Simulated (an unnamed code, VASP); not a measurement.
# ZrRu in two plane-wave programs, part 2 of 2

One calculation is typed for both programs; each brings its own data sets and cutoff. How far apart do they land? The structure shown is the end of the VASP relaxation below.

VASP 6.6.1 and the unnamed code.

So far: Starting point; VASP: relaxation, PBE with D3(BJ).

**3. The unnamed code: single point, PBE with D3(BJ)**

Level of this step: the unnamed code beside VASP: Kohn-Sham DFT, plane waves, PBE with D3(BJ) (unnamed code).

The unnamed code runs on its default PAW (the set named soft_2) files.

The same cell, functional, mesh and smearing now go to the unnamed code, which takes its cutoff from its data sets.

input.yaml

```yaml
crystal:
  lattice:
    - [3.25, 0.0, 0.0]
    - [0.0, 4.59619408, 0.0]
    - [0.0, 0.0, 24.19238816]
  atoms:
    - { symbol: Zr, position: [0.5, 0.0, 0.31001487] }
    - { symbol: Zr, position: [0.5, 0.5, 0.40500743] }
    - { symbol: Zr, position: [0.5, 0.0, 0.50022937] }
    - { symbol: Zr, position: [0.5, 0.5, 0.59540304] }
    - { symbol: Zr, position: [0.5, 0.0, 0.69136356] }
    - { symbol: Ru, position: [0.0, 0.5, 0.31001487] }
    - { symbol: Ru, position: [0.0, 0.0, 0.40500743] }
    - { symbol: Ru, position: [0.0, 0.5, 0.49946779] }
    - { symbol: Ru, position: [0.0, 0.0, 0.5950085] }
    - { symbol: Ru, position: [0.0, 0.5, 0.68236945] }
hamiltonian:
  xc: pbe
  pseudopotentials: { kind: paw }
  dispersion: d3bj
kpoints:
  mp_grid: { grid: [6, 4, 1] }
scf:
  occupations: { method: methfessel_paxton, width: 0.1 }
  n_extra_bands: 6
efield:
  axis: 3
  dipole_correction: true
  ramp_width: 0.04
output:
  forces: true
  eigenvalues: true
```

Run with:

```console
> dft run input.yaml --threads 4 --pin off --max-ram 9216MiB --backend cpu --events-out ev --progress --plain --runs-dir out
```

Numbers of over 12 decimals in the logs are rounded to 6 here.

Log:

```text
scf.n_extra_bands = 6 over 70 filled bands (N_el = 140.0): the run solves 76 bands
Engine: dft, aarch64-unknown-linux-gnu
Pseudopotentials: kind: paw
Pseudopotential: Zr, paw, valence charge 12, recommended cutoff 420 eV (normal), Zr.paw
Pseudopotential: Ru, paw, valence charge 16, recommended cutoff 420 eV (normal), Ru.paw
Functional definition: PBE
  parameter kappa = 0.804
  parameter beta = 0.066725
  exchange = pbe_x(kappa = kappa, mu = beta*pi^2/3)
  correlation = pbe_c(beta = beta)
Crystal: 10 atoms, lattice volume = 361.377 Å³
Basis set: ecut = 420 eV, 7125 PW (Γ), exchange–correlation on 48×64×324 points (8 copies of the dense FFT grid, shifted against one another)
Bands: 76, of which v1, the nominal top of the filled ones, is band 70 counted from 1 (69 counted from 0)
Symmetry: 4 space group operations
Space group: Pmm2 (ITA 25), of the structure as read, at distance tolerance 7.1e-5 Å
k-points: 12 of 24
Non-local potential: Zr, projectors of the file, l = 0: 3, l = 1: 2, l = 2: 2, l = 3: 2
Non-local potential: Ru, projectors of the file, l = 0: 3, l = 1: 2, l = 2: 2, l = 3: 1
PAW form: soft (Blöchl's): semilocal exchange-correlation on the pseudo side does not see the compensation charge
PAW one-centre angular grid: Zr, 590 points (default); XC on 64 Gauss nodes
PAW one-centre angular grid: Ru, 590 points (default); XC on 64 Gauss nodes
Initial density: superposition of atomic densities (neutral atoms: chi_scale 0, normalization atom), corrected by the library's trained network
Initial wavefunctions: pseudopotential atomic-orbital guess
Functional: x = pbe(κ = 0.804, μ = 0.219515), c = pbe(β = 0.066725)
SCF iter   1: F=—  HF=-50319.778361 eV  |F-HF|=—  |Δ(HF+E_count)|=         —  Δρ=4.79e-3  dr2=4.44e-1  ethr=1.77e-3  p=0.014 e·Å  D=7.18e-3 V/Å  ΔV_dip=-0.17 eV  dr2_dipole=1.79e-1  V_vac-E_F(+/−)=4.25/4.43 eV  ⟨swp⟩=8.3  Hψ=4173  notcnv=0
efield: sawtooth ramp at fractional position 0.9807 (placed from the atoms, in the widest stretch of the axis that holds none; the zero of the levels goes with the place), width 0.0400; the density the first Hamiltonian is built on has a dipole p = 0.014 e·Å; the dipole correction subtracts the counter field D = 7.18e-3 V/Å, which shifts the + side's vacuum level by -0.17 eV against the − side's; the planar-averaged density in the ramp window peaks in size at 6.1e-5 e/Å³
preconditioner: auto → LDOS  [insulator: Δε(μ)=0.080 eV  Ē_g=3.242 eV  σ=0.100 eV  W_gap=0.56  n_scr=68 (ndim 8)  ℏωp=15.1 eV  f_vac=0.465  D(μ)=3.58/eV (n_scr^D=10)  ε∞_Penn≈22.8  β→1.0]
SCF iter   2: F=—  HF=-50319.782219 eV  |F-HF|=—  |Δ(HF+E_count)|=   3.86e-3  S|Δr|=    0.00e0  Δρ=4.38e-3  dr2=2.22e-1  ethr=3.17e-4  p=0.022 e·Å  D=1.10e-2 V/Å  ΔV_dip=-0.27 eV  dr2_dipole=2.95e-2  V_vac-E_F(+/−)=4.13/4.39 eV  ⟨swp⟩=2.0  Hψ=1270  notcnv=0  defer=4
SCF iter   3: F=—  HF=-50319.778766 eV  |F-HF|=—  |Δ(HF+E_count)|=   3.45e-3  S|Δr|=    0.00e0  Δρ=3.78e-3  dr2=1.26e-1  ethr=1.59e-4  p=0.025 e·Å  D=1.27e-2 V/Å  ΔV_dip=-0.31 eV  dr2_dipole=1.11e-2  V_vac-E_F(+/−)=4.12/4.43 eV  ⟨swp⟩=2.0  Hψ=1311  notcnv=0  defer=4
SCF iter   4: F=—  HF=-50319.769068 eV  |F-HF|=—  |Δ(HF+E_count)|=   9.70e-3  S|Δr|=    0.00e0  Δρ=1.42e-3  dr2=2.72e-2  ethr=8.98e-5  p=0.018 e·Å  D=8.88e-3 V/Å  ΔV_dip=-0.21 eV  dr2_dipole=1.16e-2  V_vac-E_F(+/−)=4.12/4.34 eV  ⟨swp⟩=2.0  Hψ=1243  notcnv=0  defer=4
SCF iter   5: F=—  HF=-50319.767501 eV  |F-HF|=—  |Δ(HF+E_count)|=   1.57e-3  S|Δr|=    0.00e0  Δρ=4.78e-4  dr2=3.17e-3  ethr=1.94e-5  p=0.022 e·Å  D=1.10e-2 V/Å  ΔV_dip=-0.27 eV  dr2_dipole=2.76e-4  V_vac-E_F(+/−)=4.11/4.38 eV  ⟨swp⟩=2.2  Hψ=1192  notcnv=0  defer=4
SCF iter   6: F=—  HF=-50319.767398 eV  |F-HF|=—  |Δ(HF+E_count)|=   1.03e-4  S|Δr|=    0.00e0  Δρ=1.96e-4  dr2=5.20e-4  ethr=2.27e-6  p=0.022 e·Å  D=1.12e-2 V/Å  ΔV_dip=-0.27 eV  dr2_dipole=1.43e-4  V_vac-E_F(+/−)=4.10/4.38 eV  ⟨swp⟩=2.3  Hψ=1299  notcnv=0  defer=4
SCF iter   7: F=—  HF=-50319.767408 eV  |F-HF|=—  |Δ(HF+E_count)|=   1.01e-5  S|Δr|=    0.00e0  Δρ=1.29e-4  dr2=1.15e-4  ethr=3.72e-7  p=0.023 e·Å  D=1.15e-2 V/Å  ΔV_dip=-0.28 eV  dr2_dipole=2.40e-5  V_vac-E_F(+/−)=4.10/4.38 eV  ⟨swp⟩=2.2  Hψ=1266  notcnv=0  defer=4
SCF iter   8: F=—  HF=-50319.767440 eV  |F-HF|=—  |Δ(HF+E_count)|=   3.16e-5  S|Δr|=    0.00e0  Δρ=6.23e-5  dr2=3.19e-5  ethr=8.19e-8  p=0.024 e·Å  D=1.19e-2 V/Å  ΔV_dip=-0.29 eV  dr2_dipole=3.93e-6  V_vac-E_F(+/−)=4.09/4.38 eV  ⟨swp⟩=2.0  Hψ=1248  notcnv=0  defer=4
SCF iter   9: F=—  HF=-50319.768203 eV  |F-HF|=—  |Δ(HF+E_count)|=   7.63e-4  S|Δr|=    0.00e0  Δρ=3.53e-5  dr2=1.49e-5  ethr=2.28e-8  p=0.024 e·Å  D=1.21e-2 V/Å  ΔV_dip=-0.29 eV  dr2_dipole=2.07e-7  V_vac-E_F(+/−)=4.09/4.38 eV  ⟨swp⟩=2.2  Hψ=1268  notcnv=0  defer=3
SCF iter  10: F=—  HF=-50319.768203 eV  |F-HF|=—  |Δ(HF+E_count)|=   4.47e-7  S|Δr|=    0.00e0  Δρ=1.87e-5  dr2=2.03e-6  ethr=1.06e-8  p=0.024 e·Å  D=1.22e-2 V/Å  ΔV_dip=-0.29 eV  dr2_dipole=2.43e-7  V_vac-E_F(+/−)=4.09/4.38 eV  ⟨swp⟩=2.3  Hψ=1263  notcnv=0  defer=3
SCF iter  11: F=—  HF=-50319.768204 eV  |F-HF|=—  |Δ(HF+E_count)|=   1.11e-6  S|Δr|=    0.00e0  Δρ=1.11e-5  dr2=9.30e-7  ethr=1.45e-9  p=0.024 e·Å  D=1.22e-2 V/Å  ΔV_dip=-0.30 eV  dr2_dipole=1.50e-7  V_vac-E_F(+/−)=4.09/4.38 eV  ⟨swp⟩=2.9  Hψ=1377  notcnv=0  defer=3
SCF iter  12: F=—  HF=-50319.768205 eV  |F-HF|=—  |Δ(HF+E_count)|=   4.27e-7  S|Δr|=    0.00e0  Δρ=6.37e-6  dr2=2.42e-7  ethr=6.64e-10  p=0.024 e·Å  D=1.22e-2 V/Å  ΔV_dip=-0.30 eV  dr2_dipole=5.62e-8  V_vac-E_F(+/−)=4.08/4.38 eV  ⟨swp⟩=2.0  Hψ=1249  notcnv=0  defer=3
SCF iter  13: F=—  HF=-50319.768205 eV  |F-HF|=—  |Δ(HF+E_count)|=   1.20e-7  S|Δr|=    0.00e0  Δρ=4.66e-6  dr2=2.03e-7  ethr=7.14e-11  p=0.024 e·Å  D=1.23e-2 V/Å  ΔV_dip=-0.30 eV  dr2_dipole=5.64e-8  V_vac-E_F(+/−)=4.08/4.38 eV  ⟨swp⟩=9.5  Hψ=3712  notcnv=0
SCF iter  14: F=-50319.768205 eV  HF=-50319.768205 eV  |F-HF|=1.07e-8  |Δ(HF+E_count)|=   1.64e-8  S|Δr|=    0.00e0  Δρ=2.18e-6  dr2=2.33e-8  ethr=7.14e-11  p=0.024 e·Å  D=1.23e-2 V/Å  ΔV_dip=-0.30 eV  dr2_dipole=2.67e-10  V_vac-E_F(+/−)=4.08/4.38 eV  ⟨swp⟩=2.9  Hψ=3121  notcnv=0
SCF 1 converged in 14 iterations: F = -50319.768205 eV  dr2 = 2.33e-8
  greatest PAW one-centre occupation: 0.999 electrons in one spin orbital (limit 2), on the Ru atom at site 5 (counted from 0), in its partial waves of l = 0
SCF converged after 14 iterations
Stability not checked: this state was not tested for a lower state beside it, because cold or Methfessel-Paxton smearing, or corrected tetrahedra, fill the levels in a way that the test cannot read (fill_not_monotonic; see scf.lower_state_search)
Free energy (F): -50319.768205 eV
Harris-Foulkes:  -50319.768205 eV  (|F-HF|=1.07e-8)
Internal energy: -50319.775876 eV  (E = F + TS)
E sigma→0 (E₀):  -50319.770123 eV
Entropy (-TS):   0.007671 eV (0.767 meV/atom)
Fermi energy:    6.793877 eV
Dipole field:    D = 0.012271 V/Å  (p = 0.024507 e·Å, saw-weighted, corrected)
Work function:   Φ+ = 4.0843 eV   Φ− = 4.3812 eV
Levels:          The Fermi level and band energies are counted from a zero that moves with the ramp; work functions are not
--- Per-component energies (eV) ---
  E_band       = -2474.993380
  E_kinetic    = 4248.628890
  E_local      = -147084.534258  (includes V_loc(G=0)·N_el)
  E_nonlocal   = 2119.617360
  E_hartree    = 70954.781836
  E_xc         = -1761.958983
  E_vxc        = -2151.401098  (∫ρ·V_xc dr)
  E_paw        = -32077.325527  (= ΣΔE_a)
  E_vpaw       = -1516.941818  (= ΣTr[D̂ρ^β])
  E_aug_tail   = -0.000792  (compensation charges beyond the density's cutoff)
  E_efield     = 0.000150  (sawtooth field / dipole correction)
  E_vefield    = 0.060382  (∫n·V_field dr)
  E_ewald      = 53285.721496
  E_disp       = -4.706048  (pairwise vdW)
  E_smearing   = 0.007671  (= −TS)
  E_closure    = -0.000000  (closes the sum)
  Σ components = -50319.768205   (vs F -50319.768205, Δ=0.00e0)
--- Forces (eV/Å), atoms counted from 1 ---
  atom   1  Zr    -0.00000000     0.00000000    -0.44609116
  atom   2  Zr    -0.00000000     0.00000000    -0.73182169
  atom   3  Zr    -0.00000000     0.00000000    -0.00671172
  atom   4  Zr     0.00000000     0.00000000     0.01091973
  atom   5  Zr    -0.00000000     0.00000000    -0.02475513
  atom   6  Ru     0.00000000     0.00000000     1.36994465
  atom   7  Ru    -0.00000000     0.00000000    -0.16275762
  atom   8  Ru     0.00000000     0.00000000     0.02137385
  atom   9  Ru     0.00000000     0.00000000     0.00318598
  atom  10  Ru    -0.00000000     0.00000000    -0.03323225
  max |Σ_I F_I| component: 5.46e-5 eV/Å
--- Band table (eV; the first three rows and the last of 12) ---
  k-point 0: bands = [... 66 lower, 5.9032, 6.1379, 6.6906, 6.8994, 7.8033, 7.9040, 8.1275, 8.2621, ... 2 higher]
  k-point 1: bands = [... 66 lower, 5.9075, 6.0611, 6.1299, 6.5778, 6.9451, 7.2508, 7.2848, 7.4619, ... 2 higher]
  k-point 2: bands = [... 66 lower, 5.7691, 5.9796, 6.1095, 6.1896, 6.2620, 6.4060, 6.4338, 7.0125, ... 2 higher]
  k-point 11: bands = [... 66 lower, 6.9123, 7.4109, 7.4853, 7.4880, 7.5427, 7.7178, 7.9323, 8.1153, ... 2 higher]
```

Run time: 11 s. Hardware: 4 threads of Arm Neoverse V2, shared host; peak memory 0.94 GiB; 41 s of CPU time.

**4. Differences**

Known differences besides the potentials themselves: the data sets hold 140 valence electrons in the unnamed code (default PAW (the set named soft_2) files) and 130 in VASP; the cutoff is 420 eV in the unnamed code and 300 eV in VASP (PREC = Normal); VASP leaves aspherical gradient terms in its spheres out (LASPH is not set), the unnamed code keeps them. Total energies have different zeros and are not compared.

Forces (eV/Å; atoms numbered as in POSCAR):

```
atom       unnamed x, y, z          VASP x, y, z
 Zr1  0.000, 0.000, -0.446  0.000, 0.000, -0.460
 Zr2  0.000, 0.000, -0.732  0.000, 0.000, -0.731
 Zr3  0.000, 0.000, -0.007  0.000, 0.000, -0.008
 Zr4   0.000, 0.000, 0.011   0.000, 0.000, 0.000
 Zr5  0.000, 0.000, -0.025  0.000, 0.000, -0.008
 Ru6   0.000, 0.000, 1.370   0.000, 0.000, 1.347
 Ru7  0.000, 0.000, -0.163  0.000, 0.000, -0.161
 Ru8   0.000, 0.000, 0.021   0.000, 0.000, 0.018
 Ru9   0.000, 0.000, 0.003   0.000, 0.000, 0.004
Ru10  0.000, 0.000, -0.033  0.000, 0.000, -0.002
```

The forces differ by 8.4 meV/Å r.m.s., which is 2.9 % of the r.m.s. force of 0.29 eV/Å (both taken over all components, held atoms included).

**5. Results**

| Item | Value |
| --- | --- |
| r.m.s. force difference (single point, PBE with D3(BJ)) | 2.9 % of the r.m.s. force |

**Reading.** The r.m.s. force difference is 2.9 % of the r.m.s. force (single point, PBE with D3(BJ)), at about the 3 % picked in this series as the mark of a large difference. How closely two codes agree says nothing of how well the functional describes the real material.

[Lines on the potential files, build, host, timing and source positions are cut from VASP's logs without a mark.]

[Logs are printed without paths, hosts, clocks, repeated set-up lines and the standing remarks that a program may print on its own settings, such as how far it seeks lower states.]

[Hosts, paths, dates, database ids (printed as entryN), source tags and the programs' standing remarks are cut or masked in the printed files.]
